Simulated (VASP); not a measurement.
# Ti2O3 (Tistarite) with r2SCAN: from relaxation to properties

Aim: relax Ti2O3 (Tistarite), then compute properties on the relaxed cell. The steps: relaxing cell and atoms (r2SCAN), single point with fields (r2SCAN), band structure (r2SCAN), total and projected DOS (r2SCAN), electric field gradients (r2SCAN), volume scan with r2SCAN, fit for r2SCAN and self-consistent run (r2SCAN), changed input. Left out of this account: 1 further run (core levels: core levels are not valid at this level). The start is a cell from a database of measured crystal structures.

Calculated with VASP 6.6.1; r2SCAN, no spin polarisation; plane waves and PAW (Ti_sv, O).

Most raw output is cut from this account.

The database entry behind the starting cell differs from later determinations by our own check (about 0.2 % off), so it need not match the best structure at ambient conditions.

**1. Starting point**

Before any relaxation, the start is as follows. It takes space group R-3c (No. 167, trigonal). Conventional cell: a = 5.149 Å, b = 5.149 Å, c = 13.642 Å, α = 90.00°, β = 90.00°, γ = 120.00°. Nearest to Ti lie 6 O at 2.01 to 2.08 Å. Nearest to O lie 4 Ti at 2.01 to 2.08 Å. Farther neighbours and most contacts between anions are not listed.

**2. Relaxing cell and atoms (r2SCAN)**

The start need not lie at this functional's minimum. ISIF = 3 frees volume, shape and positions, and EDIFFG sets the threshold on forces and stress at which the search stops. r2SCAN adds the kinetic-energy density, costs more than a GGA and is run with LASPH.

Contents of INCAR:

```
SYSTEM = Ti2O3
PREC = Accurate
ENCUT = 520
EDIFF = 1E-06
NELM = 100
ISMEAR = 0
SIGMA = 0.05
LREAL = .FALSE.
ALGO = Normal
METAGGA = R2SCAN
LASPH = .TRUE.
NBANDS = 52
LORBIT = 11
LWAVE = .FALSE.
LCHARG = .FALSE.
KPAR = 8
IBRION = 2
NSW = 60
ISIF = 3
EDIFFG = -0.01
```

Contents of POSCAR:

```
Ti2O3
1.0
    2.5745000000      1.4863882680      4.5473333333
   -2.5745000000      1.4863882680      4.5473333333
    0.0000000000     -2.9727765361      4.5473333333
Ti O
4 6
Direct
    0.3450000000      0.3450000000      0.3450000000
    0.1550000000      0.1550000000      0.1550000000
    0.6550000000      0.6550000000      0.6550000000
    0.8450000000      0.8450000000      0.8450000000
    0.5670000000      0.9330000000      0.2500000000
    0.2500000000      0.5670000000      0.9330000000
    0.9330000000      0.2500000000      0.5670000000
    0.4330000000      0.0670000000      0.7500000000
    0.7500000000      0.4330000000      0.0670000000
    0.0670000000      0.7500000000      0.4330000000
```

Contents of KPOINTS:

```
Automatic mesh
0
Gamma
5 5 5
0 0 0
```

Potentials, in the order of the species: Ti_sv and O (PBE family, release 64).

Command:

```console
$ mpirun -np 8 vasp_std
```

Wall time 3.4 min (8 MPI ranks of Intel Xeon 6975P-C (Granite Rapids), shared host); peak memory 2.6 GiB; 22 min of CPU time.

This run has no spin polarisation, although Ti can carry a moment. The k-mesh is coarse for a metal. The PAW data sets were made with PBE, which is usual practice but a small mismatch for other functionals. The run keeps the 12 symmetry operations of its start, so it cannot find a distortion of lower symmetry.

Relaxation path:

```
step  energy less that of the first step (eV)  largest force (eV/Å)  pressure (GPa)  volume (Å³)
   1                                   0.0000                0.1765           -1.98       104.41
   2                                  -0.0089                0.0040            2.89       102.46
   3                                  -0.0144                0.0732            0.98       103.20
   4                                  -0.0226                0.0088            0.37       103.58
   5                                  -0.0237                0.0294           -0.03       103.80
   6                                  -0.0237                0.0259            0.00       103.78
   7                                  -0.0240                0.0092           -0.06       103.78
```

| conventional cell, symmetrised | before | after | change |
| --- | --- | --- | --- |
| a (Å) | 5.149 | 5.108 | -0.8 % |
| b (Å) | 5.149 | 5.108 | -0.8 % |
| c (Å) | 13.642 | 13.779 | +1.0 % |
| volume (Å³/atom) | 10.44 | 10.38 | -0.6 % |

The atoms that moved most (Å, as changes of fractional coordinates times the final cell):

```csv
atom,dx,dy,dz,length
O8,0.012,0.000,0.000,0.012
O5,-0.012,0.000,0.000,0.012
O10,-0.006,-0.011,0.000,0.012
O9,-0.006,0.011,0.000,0.012
O7,0.006,0.011,0.000,0.012
O6,0.006,-0.011,0.000,0.012
Ti2,0.000,0.000,0.010,0.010
Ti1,0.000,0.000,-0.010,0.010
```

The relaxed structure:

```xyz
10
Lattice="2.5540 1.4745 4.5930 -2.5540 1.4745 4.5930 0.0000 -2.9491 4.5930" Properties=species:S:1:pos:R:3 pbc="T T T"
Ti    0.0000    0.0000    4.7433
Ti    0.0000    0.0000    2.1462
Ti    0.0000    0.0000    9.0358
Ti    0.0000    0.0000   11.6329
O    -0.9472    1.4745    8.0378
O    -0.8034   -1.5576    8.0378
O     1.7506    0.0830    8.0378
O     0.9472   -1.4745    5.7413
O     0.8034    1.5576    5.7413
O    -1.7506   -0.0830    5.7413
```

This step gave:

```yaml
electrons: 84
bands: 52
irreducible_k_points: 19
symmetry_operations: 12
free_energy_toten: -119.3931 eV
energy_at_zero_smearing: -119.3916 eV
fermi_energy: 8.996 eV
pressure: -0.06345 GPa
metallic: yes
scf_cycles_over_all_ionic_steps: 63
```

It ends with a largest force of 0.009 eV/Å and a pressure of -0.06 GPa. The volume lies -0.6 % from that of the database's start, which holds the thermal and zero-point expansion of its experiment.

**3. Single point with fields (r2SCAN)**

A single point on the relaxed cell gives a clean self-consistent state, with density, ELF and potential written out.

Edit INCAR of step 2 so:

```diff
@@ -14,7 +14,5 @@
 LWAVE = .FALSE.
-LCHARG = .FALSE.
-KPAR = 8
-IBRION = 2
-NSW = 60
-ISIF = 3
-EDIFFG = -0.01
+LCHARG = .TRUE.
+ISIF = 2
+LELF = .TRUE.
+LVHAR = .TRUE.
```

Contents of POSCAR:

```
Ti2O3
1.0
    2.5539796978      1.4745408660      4.5930292787
   -2.5539796978      1.4745408660      4.5930292787
    0.0000000000     -2.9490817321      4.5930292787
Ti O
4 6
Direct
    0.3442398145      0.3442398145      0.3442398145
    0.1557601855      0.1557601855      0.1557601855
    0.6557601855      0.6557601855      0.6557601855
    0.8442398145      0.8442398145      0.8442398145
    0.5645639169      0.9354360831      0.2500000000
    0.2500000000      0.5645639169      0.9354360831
    0.9354360831      0.2500000000      0.5645639169
    0.4354360831      0.0645639169      0.7500000000
    0.7500000000      0.4354360831      0.0645639169
    0.0645639169      0.7500000000      0.4354360831
```

KPOINTS is that of step 2.

Command:

```console
$ mpirun -np 8 vasp_std
```

Wall time 55 s (8 MPI ranks); peak memory 1.2 GiB; 5.8 min of CPU time.

This step gave:

```yaml
scf_cycles: 17
bands: 56
free_energy_toten: -119.3920 eV
energy_at_zero_smearing: -119.3905 eV
pressure: -0.08452 GPa
```

Valence electrons inside each PAW sphere by angular momentum. Sphere charges, by row:

```csv
atom,s (e),p (e),d (e),tot (e)
Ti1,2.177,6.212,1.852,10.24
Ti2,2.177,6.212,1.852,10.24
Ti3,2.177,6.212,1.852,10.24
Ti4,2.177,6.212,1.852,10.24
O5,1.567,3.542,0,5.108
O6,1.567,3.542,0,5.108
O7,1.567,3.542,0,5.108
O8,1.567,3.542,0,5.108
O9,1.567,3.542,0,5.108
O10,1.567,3.542,0,5.108
```

Valence density in the ac plane of the conventional cell at fractional y = 0.000, with atoms of Ti and O within 0.2 Å of it. It is the smooth field of the valence electrons, not physical close to the nuclei.

Values in e/Å³, 24 rows by 14 columns, each cell a mean:
```
 0  0  0  0  0  0  0  0  1  1  1  0  0  0
 0  0  0  0  0  0  0  1  4  6  3  1  0  0
 3  1  0  0  0  0  0  1  3  4  3  1  1  3
12  5  1  0  0  0  0  0  0  1  0  0  3  9
 5  2  1  1  1  1  0  0  0  0  0  0  1  4
 0  0  1  3  6  4  1  0  0  0  0  0  0  0
 1  1  1  3  5  3  1  0  0  0  0  0  0  1
 8  4  1  0  1  0  0  0  0  0  0  0  2  6
10  5  1  0  0  0  0  0  1  1  1  1  2  8
 2  1  0  0  0  0  0  1  4  6  4  1  1  1
 0  0  0  0  0  0  0  1  3  4  3  1  0  0
 0  0  0  0  0  0  0  0  0  1  0  0  0  0
 0  0  0  0  1  1  1  0  0  0  0  0  0  0
 0  0  0  2  5  5  2  0  0  0  0  0  0  0
 3  2  1  2  4  4  2  0  0  0  0  0  1  3
12  5  1  0  1  0  0  0  0  0  0  0  3  9
 5  2  0  0  0  0  0  0  1  1  1  1  1  4
 0  0  0  0  0  0  0  1  3  6  5  2  1  0
 1  0  0  0  0  0  0  1  2  4  4  1  1  1
 8  4  1  0  0  0  0  0  0  1  1  0  2  6
10  5  1  1  1  1  0  0  0  0  0  0  2  8
 2  1  1  2  5  5  2  0  0  0  0  0  0  1
 0  0  0  1  4  4  2  0  0  0  0  0  0  0
 0  0  0  0  0  1  0  0  0  0  0  0  0  0
```
Columns run along a (5.1 Å), rows up along c (13.8 Å), edges of the conventional cell, whose origin can differ from the input's. Atoms in or near the plane, at fractional coordinates: Ti at (0.00, 0.84), Ti at (0.00, 0.66), Ti at (0.00, 0.16), Ti at (0.00, 0.34), O at (0.31, 0.75), O at (0.33, 0.42), O at (0.35, 0.08), O at (0.69, 0.25), O at (0.67, 0.58), O at (0.65, 0.92).

Electrostatic potential energy in the ac plane of the conventional cell at fractional y = 0.000, with atoms of Ti and O within 0.2 Å of it. With pseudopotentials it is smooth inside the atoms' cores, unlike the true potential.

Values in eV, 24 rows by 14 columns, each cell a mean:
```
  2   2   2   2   1  -1  -2  -3  -6  -8  -2   2   2   2
 -4  -2   0   1   1   1   0  -8 -42 -50 -37  -4  -1  -4
-42 -30 -11  -2   0   1   1  -4 -31 -42 -28  -8 -21 -38
-62 -55 -25  -4   0   1   1   0   0  -2  -3 -13 -43 -61
-50 -37 -14  -6  -8  -4   0   0   0   0  -1  -7 -27 -47
-10  -6  -6 -38 -51 -44  -9   0   1   1   0  -1  -4  -9
-18 -12  -6 -27 -43 -33  -5   0   1   1   0  -2  -8 -16
-58 -47 -19  -4  -2  -1   0   0   0   0  -2 -10 -36 -55
-61 -52 -23  -4   0   1   1   0  -4  -8  -5 -12 -40 -59
-28 -19  -6  -1   1   1   1  -7 -42 -51 -38  -7 -12 -25
 -1   0   1   1   1   0   0  -6 -31 -42 -26  -2   0  -1
  2   2   2   2   1  -1  -2  -2  -2  -2   1   2   2   2
  2   2   2   0  -6  -8  -3  -2  -1   0   2   2   2   2
 -4  -2  -1 -19 -49 -49 -22  -1   0   1   1   0  -1  -4
-42 -30 -11 -15 -40 -39 -14   0   1   1  -1  -6 -21 -38
-62 -55 -25  -5  -2  -1   0   0   1   0  -2 -13 -43 -61
-50 -37 -14  -3   0   0   0   0  -2  -7  -7  -8 -27 -46
-10  -6  -3   0   1   1   1  -2 -29 -50 -49 -16  -5  -9
-18 -12  -4  -1   1   1   1  -1 -20 -41 -38 -12  -8 -16
-58 -47 -20  -4   0   0   0   0   0  -1  -3 -10 -35 -55
-61 -52 -23  -5  -7  -6  -1   1   1   0  -2 -12 -40 -59
-28 -18  -7 -21 -50 -49 -21   0   1   1   0  -3 -13 -25
 -1   0   0 -12 -39 -40 -15  -1   0   1   1   1   0  -1
  2   2   2   2  -1  -2  -2  -2  -1   0   2   2   2   2
```
Columns run along a (5.1 Å; values clipped at the 3rd and 97th percentile), rows up along c (13.8 Å), edges of the conventional cell, whose origin can differ from the input's. Atoms in or near the plane, at fractional coordinates: Ti at (0.00, 0.84), Ti at (0.00, 0.66), Ti at (0.00, 0.16), Ti at (0.00, 0.34), O at (0.31, 0.75), O at (0.33, 0.42), O at (0.35, 0.08), O at (0.69, 0.25), O at (0.67, 0.58), O at (0.65, 0.92).

ELF in the ac plane of the conventional cell at fractional y = 0.000, with atoms of Ti and O within 0.2 Å of it. It is the smooth field of the valence electrons, not physical close to the nuclei.

Values, 24 rows by 14 columns, each cell a mean:
```
0.03 0.03 0.03 0.04 0.08 0.10 0.17 0.42 0.64 0.71 0.64 0.43 0.15 0.04
0.12 0.07 0.05 0.04 0.04 0.07 0.38 0.75 0.73 0.61 0.78 0.72 0.27 0.11
0.55 0.32 0.10 0.04 0.04 0.06 0.34 0.73 0.78 0.70 0.77 0.50 0.23 0.47
0.92 0.68 0.25 0.11 0.18 0.14 0.11 0.29 0.50 0.57 0.41 0.18 0.46 0.86
0.64 0.38 0.25 0.54 0.70 0.64 0.41 0.14 0.08 0.09 0.07 0.07 0.25 0.56
0.30 0.24 0.59 0.76 0.59 0.73 0.78 0.45 0.10 0.04 0.05 0.06 0.11 0.24
0.34 0.23 0.49 0.77 0.69 0.76 0.73 0.37 0.08 0.04 0.05 0.06 0.11 0.28
0.78 0.51 0.23 0.37 0.57 0.49 0.26 0.10 0.14 0.18 0.12 0.10 0.35 0.70
0.87 0.62 0.22 0.07 0.09 0.08 0.15 0.45 0.66 0.70 0.56 0.24 0.41 0.80
0.40 0.21 0.07 0.04 0.04 0.07 0.40 0.77 0.75 0.61 0.78 0.61 0.22 0.33
0.07 0.05 0.04 0.04 0.04 0.07 0.32 0.69 0.76 0.70 0.79 0.69 0.27 0.07
0.02 0.02 0.03 0.08 0.16 0.17 0.16 0.29 0.49 0.57 0.48 0.27 0.09 0.02
0.03 0.07 0.30 0.57 0.69 0.69 0.54 0.26 0.12 0.09 0.06 0.03 0.03 0.03
0.12 0.14 0.54 0.81 0.67 0.65 0.79 0.57 0.17 0.04 0.04 0.05 0.05 0.10
0.55 0.31 0.31 0.72 0.73 0.73 0.79 0.54 0.14 0.04 0.04 0.06 0.20 0.48
0.92 0.66 0.25 0.27 0.53 0.55 0.40 0.16 0.11 0.18 0.14 0.14 0.48 0.86
0.64 0.39 0.12 0.06 0.09 0.09 0.09 0.28 0.56 0.69 0.65 0.35 0.27 0.55
0.30 0.16 0.07 0.05 0.04 0.05 0.26 0.69 0.79 0.62 0.68 0.74 0.35 0.25
0.34 0.17 0.07 0.05 0.04 0.04 0.20 0.61 0.78 0.70 0.74 0.67 0.28 0.28
0.78 0.52 0.17 0.08 0.16 0.17 0.10 0.17 0.40 0.56 0.49 0.23 0.35 0.70
0.87 0.60 0.24 0.40 0.67 0.69 0.57 0.25 0.08 0.09 0.08 0.12 0.43 0.80
0.40 0.22 0.39 0.78 0.67 0.66 0.80 0.60 0.17 0.04 0.04 0.05 0.13 0.33
0.07 0.13 0.53 0.79 0.73 0.72 0.76 0.50 0.14 0.04 0.04 0.04 0.05 0.06
0.02 0.05 0.18 0.40 0.55 0.55 0.38 0.19 0.16 0.18 0.11 0.05 0.02 0.02
```
Columns run along a (5.1 Å), rows up along c (13.8 Å), edges of the conventional cell, whose origin can differ from the input's. Atoms in or near the plane, at fractional coordinates: Ti at (0.00, 0.84), Ti at (0.00, 0.66), Ti at (0.00, 0.16), Ti at (0.00, 0.34), O at (0.31, 0.75), O at (0.33, 0.42), O at (0.35, 0.08), O at (0.69, 0.25), O at (0.67, 0.58), O at (0.65, 0.92).

In this run the pressure is -0.08 GPa, small enough to go on.

**4. Band structure (r2SCAN)**

Levels along the symmetry lines show where the bands peak and cross; KPOINTS_OPT computes them in the converged potential.

Edit INCAR of step 3 so:

```diff
@@ -11,8 +11,6 @@
 LASPH = .TRUE.
-NBANDS = 52
+NBANDS = 66
 LORBIT = 11
 LWAVE = .FALSE.
-LCHARG = .TRUE.
-ISIF = 2
-LELF = .TRUE.
-LVHAR = .TRUE.
+LCHARG = .FALSE.
+KPAR = 8
```

POSCAR is that of step 3.

KPOINTS is that of step 3.

Contents of KPOINTS_OPT:

```
Line mode
12
Line-mode
Reciprocal
  0.00000000   0.00000000   0.00000000 GAMMA
  0.50000000   0.00000000   0.00000000 L

  0.50000000   0.00000000   0.00000000 L
  0.50000000   0.23537730  -0.23537730 B1

  0.76462270   0.50000000   0.23537730 B
  0.50000000   0.50000000   0.50000000 Z

  0.50000000   0.50000000   0.50000000 Z
  0.00000000   0.00000000   0.00000000 GAMMA

  0.00000000   0.00000000   0.00000000 GAMMA
  0.36768865   0.00000000  -0.36768865 X

  0.63231135   0.36768865   0.00000000 Q
  0.50000000   0.50000000   0.00000000 F

  0.50000000   0.50000000   0.00000000 F
  0.63231135   0.63231135   0.23537730 P1

  0.63231135   0.63231135   0.23537730 P1
  0.50000000   0.50000000   0.50000000 Z

  0.50000000   0.00000000   0.00000000 L
  0.76462270   0.36768865   0.36768865 P
```

Command:

```console
$ mpirun -np 8 vasp_std
```

Elapsed: 3.6 min, on 8 MPI ranks; peak memory 3.4 GiB.

Numbers from this step:

* SCF cycles: 16
* bands: 66
* pressure: -0.07570 GPa

The electronic bands at the labelled points (eV, zero at the Fermi level; # counts the bands kept):

| point | #17 | #18 | #19 | #20 | #21 | #22 | #23 | #24 |
| --- | --- | --- | --- | --- | --- | --- | --- | --- |
| Γ | -4.57 | -4.41 | -1.12 | -0.11 | -0.11 | 0.19 | 0.40 | 0.40 |
| 0.55 of the way | -4.92 | -4.64 | -0.94 | -0.55 | 0.15 | 0.27 | 0.58 | 0.59 |
| L | -4.71 | -4.71 | -0.79 | -0.79 | 0.32 | 0.32 | 0.63 | 0.63 |
| 0.45 of the way | -4.77 | -4.77 | -0.94 | -0.94 | 0.29 | 0.29 | 0.73 | 0.73 |
| B1 | -4.89 | -4.89 | -0.84 | -0.84 | 0.14 | 0.14 | 0.68 | 0.68 |
| jump to B | -4.89 | -4.89 | -0.84 | -0.84 | 0.14 | 0.14 | 0.68 | 0.68 |
| 0.45 of the way | -5.01 | -5.01 | -0.33 | -0.33 | 0.23 | 0.23 | 0.58 | 0.58 |
| Z | -5.24 | -5.24 | 0.18 | 0.18 | 0.49 | 0.49 | 0.49 | 0.49 |
| 0.45 of the way | -4.73 | -4.73 | -0.52 | 0.16 | 0.16 | 0.24 | 0.38 | 0.38 |
| Γ | -4.57 | -4.41 | -1.12 | -0.11 | -0.11 | 0.19 | 0.40 | 0.40 |
| 0.45 of the way | -4.89 | -4.63 | -1.01 | -0.62 | 0.09 | 0.33 | 0.57 | 0.62 |
| X | -5.13 | -4.65 | -1.01 | -0.87 | 0.07 | 0.23 | 0.71 | 0.82 |
| jump to Q | -5.13 | -4.65 | -1.01 | -0.87 | 0.07 | 0.23 | 0.71 | 0.82 |
| 0.55 of the way | -5.20 | -4.67 | -0.92 | -0.83 | -0.01 | 0.12 | 0.66 | 0.83 |
| F | -5.19 | -4.68 | -0.92 | -0.76 | -0.04 | 0.10 | 0.65 | 0.84 |
| 0.45 of the way | -5.20 | -4.71 | -0.89 | -0.71 | 0.01 | 0.09 | 0.66 | 0.80 |
| P1 | -5.24 | -4.76 | -0.78 | -0.57 | 0.06 | 0.16 | 0.65 | 0.69 |
| 0.55 of the way | -5.21 | -4.97 | -0.20 | -0.09 | 0.28 | 0.32 | 0.54 | 0.61 |
| Z | -5.24 | -5.24 | 0.18 | 0.18 | 0.49 | 0.49 | 0.49 | 0.49 |
| jump to L | -4.71 | -4.71 | -0.79 | -0.79 | 0.32 | 0.32 | 0.63 | 0.63 |
| 0.55 of the way | -4.91 | -4.78 | -0.86 | -0.64 | 0.14 | 0.47 | 0.50 | 0.64 |
| P | -5.24 | -4.76 | -0.78 | -0.57 | 0.06 | 0.16 | 0.65 | 0.69 |

Of the projections kept (Ti, O), the largest for each band there; the rest of the weight can lie on other orbitals:

```csv
point,#17,#18,#19,#20,#21,#22,#23,#24
Γ,O 0.95,O 0.96,Ti 0.96,Ti 0.99,Ti 0.99,Ti 0.92,Ti 0.94,Ti 0.94
L,O 0.93,O 0.93,Ti 0.94,Ti 0.94,Ti 0.86,Ti 0.86,Ti 0.89,Ti 0.89
B1,O 0.91,O 0.91,Ti 0.92,Ti 0.92,Ti 0.91,Ti 0.91,Ti 0.93,Ti 0.93
B,O 0.91,O 0.91,Ti 0.92,Ti 0.92,Ti 0.91,Ti 0.91,Ti 0.93,Ti 0.93
Z,O 0.86,O 0.86,Ti 0.86,Ti 0.86,Ti 0.94,Ti 0.94,Ti 0.94,Ti 0.94
Γ,O 0.95,O 0.96,Ti 0.96,Ti 0.99,Ti 0.99,Ti 0.92,Ti 0.94,Ti 0.94
```

There is no gap at this level.

Of the bands kept, 3 cross the Fermi level on this path.

**5. Total and projected DOS (r2SCAN)**

Here the states are counted by energy and projected on the atoms. The mesh is finer than in the run before.

Edit INCAR of step 4 so:

```diff
@@ -5,3 +5,3 @@
 NELM = 100
-ISMEAR = 0
+ISMEAR = -5
 SIGMA = 0.05
@@ -16 +16,2 @@
 KPAR = 8
+NEDOS = 2001
```

POSCAR is that of step 4.

Contents of KPOINTS:

```
Automatic mesh
0
Gamma
8 8 8
0 0 0
```

Command:

```console
$ mpirun -np 8 vasp_std
```

It took 3 min on 8 MPI ranks; peak memory 4.1 GiB.

With tetrahedra the forces and stress of a metal are not exact derivatives of the energy.

This step gave:

```
irreducible k-points   : 65
free energy (TOTEN)    : -119.3906 eV
Fermi energy           : 8.989 eV
pressure               : -0.07025 GPa
DOS at the Fermi level : 1.549 states/eV/cell
```

The density of states has structure finer than the step of the table below, so its rows give means over 0.5 eV, whole bins alone (the curve runs from -12.0 to 1.23 eV). Peaks (eV: height): total -6.78: 14.8, -5.42: 15.9, 0.67: 16.4, 1.15: 25.7; Ti d -0.77: 6.61, 0.19: 11.2, 0.67: 13.7, 1.15: 21.8; O p -6.78: 8.39, -5.74: 7.06, -5.42: 10.4, -4.70: 8.24; Ti p -7.74: 0.545, -6.78: 0.462, -5.58: 0.407, -5.42: 0.620; Ti s -8.30: 0.755, -7.82: 0.322.

States under -12.0 eV and over 1.2 eV are left out. Density of states against energy, zero at the Fermi level; means over each step; values in states/eV/cell:

| energy (eV) | total | Ti d | O p | Ti p | Ti s | O s |
| --- | --- | --- | --- | --- | --- | --- |
| -9.5 | 0 | 0 | 0 | 0 | 0 | 0 |
| -9.0 | 0.0218 | 0.00187 | 0.0105 | 7.1e-5 | 0.00210 | 1.8e-5 |
| -8.5 | 5.80 | 0.671 | 2.83 | 0.109 | 0.374 | 0.0156 |
| -8.0 | 9.28 | 1.16 | 4.65 | 0.302 | 0.333 | 0.0304 |
| -7.5 | 9.02 | 1.39 | 4.74 | 0.280 | 0.151 | 0.0238 |
| -7.0 | 11.5 | 2.00 | 6.43 | 0.331 | 0.0971 | 0.0257 |
| -6.5 | 8.17 | 1.06 | 4.78 | 0.296 | 0.0881 | 0.0241 |
| -6.0 | 6.61 | 0.589 | 4.08 | 0.203 | 0.0722 | 0.0235 |
| -5.5 | 10.2 | 0.639 | 6.64 | 0.363 | 0.0516 | 0.0232 |
| -5.0 | 8.67 | 0.417 | 5.91 | 0.203 | 0.0237 | 0.0150 |
| -4.5 | 2.62 | 0.101 | 1.85 | 0.0374 | 0.0159 | 0.00234 |
| -4.0 | 0 | 0 | 0 | 0 | 0 | 0 |
| -3.5 | 0 | 0 | 0 | 0 | 0 | 0 |
| -3.0 | 0 | 0 | 0 | 0 | 0 | 0 |
| -2.5 | 0 | 0 | 0 | 0 | 0 | 0 |
| -2.0 | 0 | 0 | 0 | 0 | 0 | 0 |
| -1.5 | 0 | 0 | 0 | 0 | 0 | 0 |
| -1.0 | 4.22 | 3.25 | 0.247 | 0.0121 | 0.0109 | 0.00606 |
| -0.5 | 3.24 | 2.50 | 0.226 | 0.00917 | 0.00994 | 0.00639 |
| 0.0 | 5.10 | 4.02 | 0.369 | 0.0185 | 0.0253 | 0.00850 |
| 0.5 | 11.4 | 9.29 | 0.725 | 0.0511 | 0.0313 | 0.0270 |

The finer mesh and the other smearing move the Fermi level by -0.01 eV from the 5×5×5 run, a small shift, which tests the Fermi level alone. Of the states within 0.3 eV of the Fermi level, the largest shares in the PAW spheres are Ti d 79 % and O p 7 %. The rest lies in smaller channels or between the spheres.

**6. Electric field gradients (r2SCAN)**

Field gradients probe how far the charge around each nucleus departs from cubic symmetry; LASPH keeps the non-spherical terms inside the spheres.

Contents of INCAR:

```
SYSTEM = Ti2O3
PREC = Accurate
ENCUT = 520
EDIFF = 1E-07
NELM = 100
ISMEAR = 0
SIGMA = 0.05
LREAL = .FALSE.
ALGO = Normal
METAGGA = R2SCAN
LASPH = .TRUE.
NBANDS = 52
LORBIT = 11
LWAVE = .FALSE.
LCHARG = .FALSE.
KPAR = 8
LEFG = .TRUE.
```

POSCAR is that of step 5.

Contents of KPOINTS:

```
Automatic mesh
0
Gamma
5 5 5
0 0 0
```

Command:

```console
$ mpirun -np 8 vasp_std
```

The job ended after 67 s (8 MPI ranks; peak memory 2.6 GiB).

Numbers from this step:

| Quantity | Value |
| --- | --- |
| SCF cycles | 18 |
| bands | 52 |
| irreducible k-points | 19 |
| free energy (TOTEN) | -119.3920 eV |
| Fermi energy | 8.996 eV |
| pressure | -0.06609 GPa |

Electric field gradients, by row:

```csv
atom,Vxx (V/Å²),Vyy (V/Å²),Vzz (V/Å²),asymmetry
Ti1,11.35,11.35,-22.7,0
Ti2,11.35,11.35,-22.7,0
Ti3,11.35,11.35,-22.7,0
Ti4,11.35,11.35,-22.7,0
O5,14.93,12.05,-26.98,0.106
O6,14.93,12.05,-26.98,0.106
O7,14.93,12.05,-26.98,0.106
O8,14.93,12.05,-26.98,0.106
O9,14.93,12.05,-26.98,0.106
O10,14.93,12.05,-26.98,0.106
```

The largest gradient, -26.98 V/Å², sits on O5 and like sites; times the quadrupole moment of a nucleus that has one, it gives the coupling that NMR and NQR see.

[end of part 1 of 2]

[Lines on the potential files, build, host, timing and source positions are cut from VASP's logs without a mark.]

[Logs are printed without paths, hosts, clocks, repeated set-up lines and the standing remarks that a program may print on its own settings, such as how far it seeks lower states.]

[Hosts, paths, dates, database ids (printed as entryN), source tags and the programs' standing remarks are cut or masked in the printed files.]

[A measured line is paired with the nearest computed mode of its activity, which favours agreement.]

[In band tables of VASP the shares of atoms and orbitals are scaled to a sum of 1 inside the atoms' spheres.]
